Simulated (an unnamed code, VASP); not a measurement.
# Al2O3 (glassy Al2O3): VASP beside the unnamed code

Aim: how closely do two programs agree when they are given the same cell, functional and k mesh? The cell is taken from a series of runs on this material, whose earlier steps may have relaxed, scaled, displaced or heated it; both programs get it as it stands.

Calculated with the unnamed code; plane waves, with VASP 6.6.1 beside it; PBE.

### 1. Starting point

The cell holds 200 atoms: 80 Al and 120 O. Its edges and angles: a = 13.046 Å, b = 13.046 Å, c = 13.046 Å, α = 90.0°, β = 90.0°, γ = 90.0°. As first built, before any earlier steps moved the atoms or strained the cell (in the runner's words): 200 atoms (80 Al, 120 O) placed at random at 3.05 g/cm^3, melted at 4500 K for 20 ps at fixed volume with the Morse and Coulomb pair potential with partial charges (Pedone, Malavasi, Menziani, Cormack and Segre, J. Phys. Chem. B 110, 11780 (2006)). Quenched from 4500 K to 300 K at 20 K/ps and fixed volume, held 5 ps. The density is a measured one.

### 2. VASP: single point, PBE

A single point takes one fixed geometry, so differences don't come from the geometry; what else differs is listed under the comparison.

Lines of VASP's logs that name or quote its potential files are left out.

Input file INCAR:

```
SYSTEM = Al2O3
PREC = Accurate
ENCUT = 520
EDIFF = 1E-06
NELM = 120
ISMEAR = -1
SIGMA = 0.05
LREAL = Auto
ALGO = Normal
GGA = PE
NBANDS = 620
LORBIT = 11
LWAVE = .FALSE.
LCHARG = .FALSE.
ISIF = 2
LASPH = .TRUE.
GGA_COMPAT = .FALSE.
EFERMI = MIDGAP
```

Input file POSCAR:

```
Al2O3
1.0
   13.0461000000      0.0000000000      0.0000000000
    0.0000000000     13.0461000000      0.0000000000
    0.0000000000      0.0000000000     13.0461000000
Al O
80 120
Direct
    0.1510600000      0.6388700000      0.5013000000
    0.3931400000      0.0539900000      0.3043700000
    0.7885000000      0.1444500000      0.7411200000
    0.4402000000      0.5752400000      0.7253800000
    0.9238900000      0.6053500000      0.4454200000
    0.0902400000      0.2404200000      0.3799500000
    0.3921400000      0.8887500000      0.4932200000
    0.9410900000      0.8409600000      0.7347800000
    0.2372600000      0.1357700000      0.9597600000
    0.2174800000      0.4455600000      0.4129400000
    0.6277200000      0.7859000000      0.1908100000
    0.5242800000      0.7608800000      0.5525500000
    0.2704800000      0.4386000000      0.6438800000
    0.9360600000      0.1948800000      0.9887200000
    0.4481300000      0.9010900000      0.1240500000
    0.8789400000      0.1019500000      0.1745200000
    0.6719300000      0.5430600000      0.7868900000
    0.5111500000      0.6131200000      0.0951200000
    0.8134800000      0.3648800000      0.8563600000
    0.3453200000      0.2935900000      0.2311400000
    0.8275600000      0.5105600000      0.2572600000
    0.4786600000      0.7034700000      0.3244300000
    0.8555900000      0.7250900000      0.2492800000
    0.4820700000      0.1751300000      0.5691600000
    0.0900300000      0.6230700000      0.7284100000
    0.8568500000      0.5864300000      0.0537600000
    0.7346100000      0.7505100000      0.6411100000
    0.1587200000      0.8755000000      0.4503600000
    0.8360000000      0.5354300000      0.6682000000
    0.2320500000      0.6732400000      0.3118100000
[... 164 atom lines left out ...]
    0.4550300000      0.2962700000      0.1451600000
    0.6704200000      0.3614800000      0.8911300000
    0.6349600000      0.6194000000      0.8842700000
    0.3971300000      0.4869000000      0.6265000000
    0.8611300000      0.2615200000      0.7745700000
    0.0849200000      0.0541500000      0.4656500000
```

Input file KPOINTS:

```
Automatic mesh
0
Gamma
1 1 1
0 0 0
```

The projector-augmented-wave data sets are Al and O (PBE family, release 64).

Run with:

```
export OMP_NUM_THREADS=3
mpirun -np 1 vasp_gam
```

Numbers of over 12 decimals in the logs are rounded to 6 here.

Output:

```text
[banner, memory and clock lines left out]
running    1 mpi-ranks, on    1 nodes
[...]
Offloading initialized ...    1 GPUs detected
[...]
LDA part: xc-table for (Slater+PW92), standard interpolation
 POSCAR, INCAR and KPOINTS ok, starting setup
[...]
entering main loop
       N       E                     dE             d eps       ncg     rms          rms(c)
DAV:   1     0.819711584246E+04    0.81971E+04   -0.56218E+05  1256   0.153E+03
DAV:   2    -0.934262237400E+03   -0.91314E+04   -0.88135E+04  1524   0.364E+02
DAV:   3    -0.166074574206E+04   -0.72648E+03   -0.72115E+03  1456   0.108E+02
DAV:   4    -0.167408339207E+04   -0.13338E+02   -0.13282E+02  1456   0.160E+01
[...]
DAV:  16    -0.145571426186E+04   -0.99758E-05   -0.95709E-05  1376   0.220E-02    0.156E-02
DAV:  17    -0.145571426051E+04    0.13435E-05   -0.45659E-05  1480   0.126E-02    0.727E-03
DAV:  18    -0.145571426090E+04   -0.38434E-06   -0.76325E-06  1416   0.441E-03
   1 F= -.14557143E+04 E0= -.14557143E+04  d E =-.838752E-13
```

Hardware: 1 × NVIDIA H100 80GB HBM3 (shared with other runs) with 1 MPI rank × 3 threads of AMD EPYC 7R13 (Zen 3), shared host.

From OUTCAR (step 2):

```text
  FREE ENERGIE OF THE ION-ELECTRON SYSTEM (eV)
  ---------------------------------------------------
  free  energy   TOTEN  =     -1455.7142608990 eV

  energy  without entropy=    -1455.7142608990  energy(sigma->0) =    -1455.71426090
```

The run ends at a pressure of 4.00 GPa, with forces up to 4.8 eV/Å.

### 3. The unnamed code: single point, PBE

The unnamed code runs on its default PAW (the set named soft_2) files.

The same cell, functional, mesh and smearing now go to the unnamed code, which takes its cutoff from its data sets.

Input file input.yaml:

```yaml
crystal:
  lattice:
    - [13.0461, 0.0, 0.0]
    - [0.0, 13.0461, 0.0]
    - [0.0, 0.0, 13.0461]
  atoms:
    - { symbol: Al, position: [0.15106, 0.63887, 0.5013] }
    - { symbol: Al, position: [0.39314, 0.05399, 0.30437] }
    - { symbol: Al, position: [0.7885, 0.14445, 0.74112] }
    - { symbol: Al, position: [0.4402, 0.57524, 0.72538] }
    - { symbol: Al, position: [0.92389, 0.60535, 0.44542] }
    - { symbol: Al, position: [0.09024, 0.24042, 0.37995] }
    - { symbol: Al, position: [0.39214, 0.88875, 0.49322] }
    - { symbol: Al, position: [0.94109, 0.84096, 0.73478] }
    - { symbol: Al, position: [0.23726, 0.13577, 0.95976] }
    - { symbol: Al, position: [0.21748, 0.44556, 0.41294] }
    - { symbol: Al, position: [0.62772, 0.7859, 0.19081] }
    - { symbol: Al, position: [0.52428, 0.76088, 0.55255] }
    - { symbol: Al, position: [0.27048, 0.4386, 0.64388] }
    - { symbol: Al, position: [0.93606, 0.19488, 0.98872] }
    - { symbol: Al, position: [0.44813, 0.90109, 0.12405] }
    - { symbol: Al, position: [0.87894, 0.10195, 0.17452] }
    - { symbol: Al, position: [0.67193, 0.54306, 0.78689] }
    - { symbol: Al, position: [0.51115, 0.61312, 0.09512] }
    - { symbol: Al, position: [0.81348, 0.36488, 0.85636] }
    - { symbol: Al, position: [0.34532, 0.29359, 0.23114] }
    - { symbol: Al, position: [0.82756, 0.51056, 0.25726] }
    - { symbol: Al, position: [0.47866, 0.70347, 0.32443] }
    - { symbol: Al, position: [0.85559, 0.72509, 0.24928] }
    - { symbol: Al, position: [0.48207, 0.17513, 0.56916] }
    - { symbol: Al, position: [0.09003, 0.62307, 0.72841] }
    - { symbol: Al, position: [0.85685, 0.58643, 0.05376] }
    - { symbol: Al, position: [0.73461, 0.75051, 0.64111] }
    - { symbol: Al, position: [0.15872, 0.8755, 0.45036] }
    - { symbol: Al, position: [0.836, 0.53543, 0.6682] }
    - { symbol: Al, position: [0.23205, 0.67324, 0.31181] }
[... 164 atom lines left out ...]
    - { symbol: O, position: [0.45503, 0.29627, 0.14516] }
    - { symbol: O, position: [0.67042, 0.36148, 0.89113] }
    - { symbol: O, position: [0.63496, 0.6194, 0.88427] }
    - { symbol: O, position: [0.39713, 0.4869, 0.6265] }
    - { symbol: O, position: [0.86113, 0.26152, 0.77457] }
    - { symbol: O, position: [0.08492, 0.05415, 0.46565] }
kpoints:
  mp_grid: { grid: [1, 1, 1] }
hamiltonian:
  xc: pbe
scf:
  occupations: { method: fermi_dirac, width: 0.05 }
output:
  forces: true
```

Run with:

```
dft run input.yaml --threads 4 --pin off --max-ram 8192MiB --backend cpu --events-out ev --progress --plain --runs-dir out
```

Output:

```text
Engine: dft, aarch64-unknown-linux-gnu
Pseudopotentials: kind: paw
Pseudopotential: Al, paw, valence charge 3, recommended cutoff 420 eV (normal), Al.paw
Pseudopotential: O, paw, valence charge 6, recommended cutoff 420 eV (normal), O.paw
Functional definition: PBE
  parameter kappa = 0.804
  parameter beta = 0.066725
  exchange = pbe_x(kappa = kappa, mu = beta*pi^2/3)
  correlation = pbe_c(beta = beta)
Crystal: 200 atoms, lattice volume = 2220.456 Å³
Basis set: ecut = 420 eV, 43507 PW (Γ), exchange–correlation on 180×180×180 points (8 copies of the dense FFT grid, shifted against one another)
Bands: 680, of which v1, the nominal top of the filled ones, is band 480 counted from 1 (479 counted from 0)
Symmetry: 1 space group operations
Space group: P1 (ITA 1), of the structure as read, at distance tolerance 1.3e-4 Å
k-points: 1
Non-local potential: Al, projectors of the file, l = 0: 2, l = 1: 2, l = 2: 1
Non-local potential: O, projectors of the file, l = 0: 2, l = 1: 2, l = 2: 1
PAW form: soft (Blöchl's): semilocal exchange-correlation on the pseudo side does not see the compensation charge
PAW one-centre angular grid: Al, 110 points (default); XC on 64 Gauss nodes
PAW one-centre angular grid: O, 110 points (default); XC on 64 Gauss nodes
Initial density: superposition of atomic densities (neutral atoms: chi_scale 0, normalization atom), corrected by the library's trained network
Initial wavefunctions: pseudopotential atomic-orbital guess
Functional: x = pbe(κ = 0.804, μ = 0.219515), c = pbe(β = 0.066725)
SCF iter   1: F=—  HF=-111351.916511 eV  |F-HF|=—  |Δ(HF+E_count)|=         —  Δρ=2.41e-3  dr2=2.33e-1  ethr=1.77e-3  ⟨swp⟩=6.0  Hψ=3052  notcnv=0  defer=88
preconditioner: auto → Resta (q_TF=auto, 2.372 Å⁻¹)  ε∞=3.5  [insulator: Δε(μ)=3.298 eV  Ē_g=15.542 eV  σ=0.050 eV  W_gap=1.00  n_scr=484 (ndim 8)  ℏωp=24.4 eV  f_vac=0.037  D(μ)=0.00/eV (n_scr^D=0)  ε∞_Penn≈3.5]
SCF iter   2: F=—  HF=-111351.885215 eV  |F-HF|=—  |Δ(HF+E_count)|=   3.13e-2  Δρ=1.31e-3  dr2=5.69e-2  ethr=2.43e-5  ⟨swp⟩=2.0  Hψ=1262  notcnv=0  defer=176
SCF iter   3: F=—  HF=-111351.885326 eV  |F-HF|=—  |Δ(HF+E_count)|=   1.10e-4  Δρ=6.12e-4  dr2=1.39e-2  ethr=5.92e-6  ⟨swp⟩=2.0  Hψ=879  notcnv=0  defer=52
automatic band count: iteration 3 solves 556 bands in place of 680: the levels show a gap, and the empty bands left out lie too high to hold charge; the band table lists the bands solved (type scf.n_extra_bands for more)
SCF iter   4: F=—  HF=-111351.883645 eV  |F-HF|=—  |Δ(HF+E_count)|=   1.68e-3  Δρ=1.88e-4  dr2=7.88e-4  ethr=1.45e-6  ⟨swp⟩=2.0  Hψ=881  notcnv=0  defer=52
SCF iter   5: F=—  HF=-111351.883789 eV  |F-HF|=—  |Δ(HF+E_count)|=   1.44e-4  Δρ=1.19e-4  dr2=2.46e-4  ethr=8.21e-8  ⟨swp⟩=2.0  Hψ=885  notcnv=0  defer=52
SCF iter   6: F=—  HF=-111351.883758 eV  |F-HF|=—  |Δ(HF+E_count)|=   3.08e-5  Δρ=2.72e-5  dr2=1.57e-5  ethr=2.56e-8  ⟨swp⟩=2.0  Hψ=967  notcnv=0  defer=52
SCF iter   7: F=—  HF=-111351.884999 eV  |F-HF|=—  |Δ(HF+E_count)|=   1.24e-3  Δρ=1.22e-5  dr2=2.62e-6  ethr=1.64e-9  ⟨swp⟩=2.0  Hψ=1036  notcnv=0  defer=68
SCF iter   8: F=—  HF=-111351.885001 eV  |F-HF|=—  |Δ(HF+E_count)|=   1.85e-6  Δρ=7.38e-6  dr2=9.68e-7  ethr=2.73e-10  ⟨swp⟩=2.0  Hψ=966  notcnv=0  defer=68
SCF iter   9: F=-111351.885001 eV  HF=-111351.885001 eV  |F-HF|=1.06e-8  |Δ(HF+E_count)|=   7.41e-8  Δρ=1.76e-6  dr2=5.65e-8  ethr=1.04e-11  ⟨swp⟩=3.0  Hψ=2018  notcnv=0
SCF 1 converged in 9 iterations: F = -111351.885001 eV  dr2 = 5.65e-8
  greatest PAW one-centre occupation: 0.866 electrons in one spin orbital (limit 2), on the O atom at site 121 (counted from 0), in its partial waves of l = 0
SCF converged after 9 iterations
Free energy (F): -111351.885001 eV
Harris-Foulkes:  -111351.885001 eV  (|F-HF|=1.06e-8)
Internal energy: -111351.885001 eV  (E = F + TS)
E sigma→0 (E₀):  -111351.885001 eV
Fermi energy:    6.949142 eV
--- Per-component energies (eV) ---
  E_band       = -1630.283886
  E_kinetic    = 23440.512835
  E_local      = -52110.569010  (includes V_loc(G=0)·N_el)
  E_nonlocal   = 6542.791672
  E_hartree    = 19490.550888
  E_xc         = -12177.183017
  E_vxc        = -13803.183216  (∫ρ·V_xc dr)
  E_paw        = -56451.259915  (= ΣΔE_a)
  E_vpaw       = -4681.227146  (= ΣTr[D̂ρ^β])
  E_aug_tail   = 0.302584  (compensation charges beyond the density's cutoff)
  E_ewald      = -40087.031038
  E_smearing   = -0.000000  (= −TS)
  E_closure    = 0.000000  (closes the sum)
  Σ components = -111351.885001   (vs F -111351.885001, Δ=0.00e0)
--- Forces (eV/Å), atoms counted from 1 ---
  atom   1  Al     0.01070957    -0.83355647     1.24217108
  atom   2  Al    -0.42835435     0.06938314    -0.68620691
  atom   3  Al    -1.09730177     0.08614182    -0.20386154
  atom   4  Al     1.88733977     0.31233004     0.10007644
  atom   5  Al     0.60241903     0.05169094    -0.69321750
[...]
atom  36  Al    -1.10606173    -0.46640285    -0.10543651
  atom  37  Al    -1.30654407    -1.68195468     0.36257979
  atom  38  Al     1.01850064    -0.79003585     0.24129556
  atom  39  Al    -0.29606603     0.12068268     0.33151584
  atom  40  Al    -1.45833480     0.65531246     0.32882790
  atom  41  Al     3.38455819     0.34802325    -1.27126096
  atom  42  Al     0.33852719     1.03127015    -0.02612582
  atom  43  Al     0.66167609     0.56260361     0.67003390
  atom  44  Al     2.04539257     0.30956550    -0.73209520
  atom  45  Al     1.84610511    -0.59197686    -0.16834818
  atom  46  Al    -1.93848581     0.51423912    -0.53469046
  atom  47  Al    -0.66804891    -0.92137409    -1.18981369
  atom  48  Al     0.31533484    -0.56961238    -0.94584570
  atom  49  Al     1.57597584     0.55192183    -1.17982662
  atom  50  Al    -0.63482445    -2.05023643    -1.38079436
  atom  51  Al    -0.78559627    -0.56430510     1.86776236
  atom  52  Al    -0.50620566    -1.16926248    -1.03569955
  atom  53  Al    -1.83464605    -0.65759718    -0.68856160
  atom  54  Al     1.15886310     0.03757997    -1.90908393
[...]
atom 193  O     -0.41998650    -0.04375243    -0.78502446
  atom 194  O      0.27801241     1.57812036    -0.51837713
  atom 195  O     -1.39192900     1.35965948    -1.79411996
  atom 196  O      0.37732005     0.96163449     0.86759779
  atom 197  O     -0.66588387    -1.14333046    -0.75767755
  atom 198  O      0.57832367    -0.80290338    -0.28281462
  atom 199  O     -0.91780207    -0.41805299    -0.14418594
  atom 200  O      0.83129630    -0.46366308     0.95991270
  max |Σ_I F_I| component: 2.72e-4 eV/Å
```

Run time: 47 s. Hardware: 4 threads of Arm Neoverse V1, shared host; peak memory 3.5 GiB.

### 4. Side by side

Known differences besides the potentials themselves: the cutoff is 420 eV in the unnamed code and 520 eV in VASP (PREC = Accurate, projectors in real space). Total energies have different zeros and are not compared.

Compared:

```csv
quantity,unnamed code,VASP,difference
gap on the k mesh (eV),3.221,3.206,+0.015
```

Forces on 7 of the 200 atoms, those with the largest forces and the largest differences (eV/Å; atoms numbered as in POSCAR):

```csv
atom,"unnamed code x, y, z","VASP x, y, z"
Al26,"-2.710, 0.159, -1.325","-2.737, 0.164, -1.337"
Al41,"3.385, 0.348, -1.271","3.478, 0.335, -1.269"
O94,"-2.596, -1.174, -0.498","-2.620, -1.189, -0.507"
O100,"2.373, -1.793, 0.085","2.401, -1.815, 0.081"
O132,"2.834, 0.279, -0.880","2.919, 0.275, -0.888"
O151,"-4.585, 0.785, 0.526","-4.680, 0.806, 0.534"
O174,"-1.403, 3.036, 1.564","-1.439, 3.095, 1.604"
```

The forces differ by 17 meV/Å r.m.s., which is 1.8 % of the r.m.s. force of 0.956 eV/Å (both taken over all components). A gap on the mesh is an upper bound, since the band edges may lie between its points.

### 5. What came out

| Item | Value |
| --- | --- |
| r.m.s. force difference (single point, PBE) | 1.8 % of the r.m.s. force |

**Reading.** The r.m.s. force difference is 1.8 % of the r.m.s. force (single point, PBE), within the 3 % picked in this series as the mark of a large difference. Such differences can come from data sets, numerical settings and the points named under the comparisons, not from the functional's error against experiment.

[Lines on the potential files, build, host, timing and source positions are cut from VASP's logs without a mark.]

[Logs are printed without paths, hosts, clocks, repeated set-up lines and the standing remarks that a program may print on its own settings, such as how far it seeks lower states.]

[Hosts, paths, dates, database ids (printed as entryN), source tags and the programs' standing remarks are cut or masked in the printed files.]

[VASP runs that did not converge can be left out without a line of their own.]
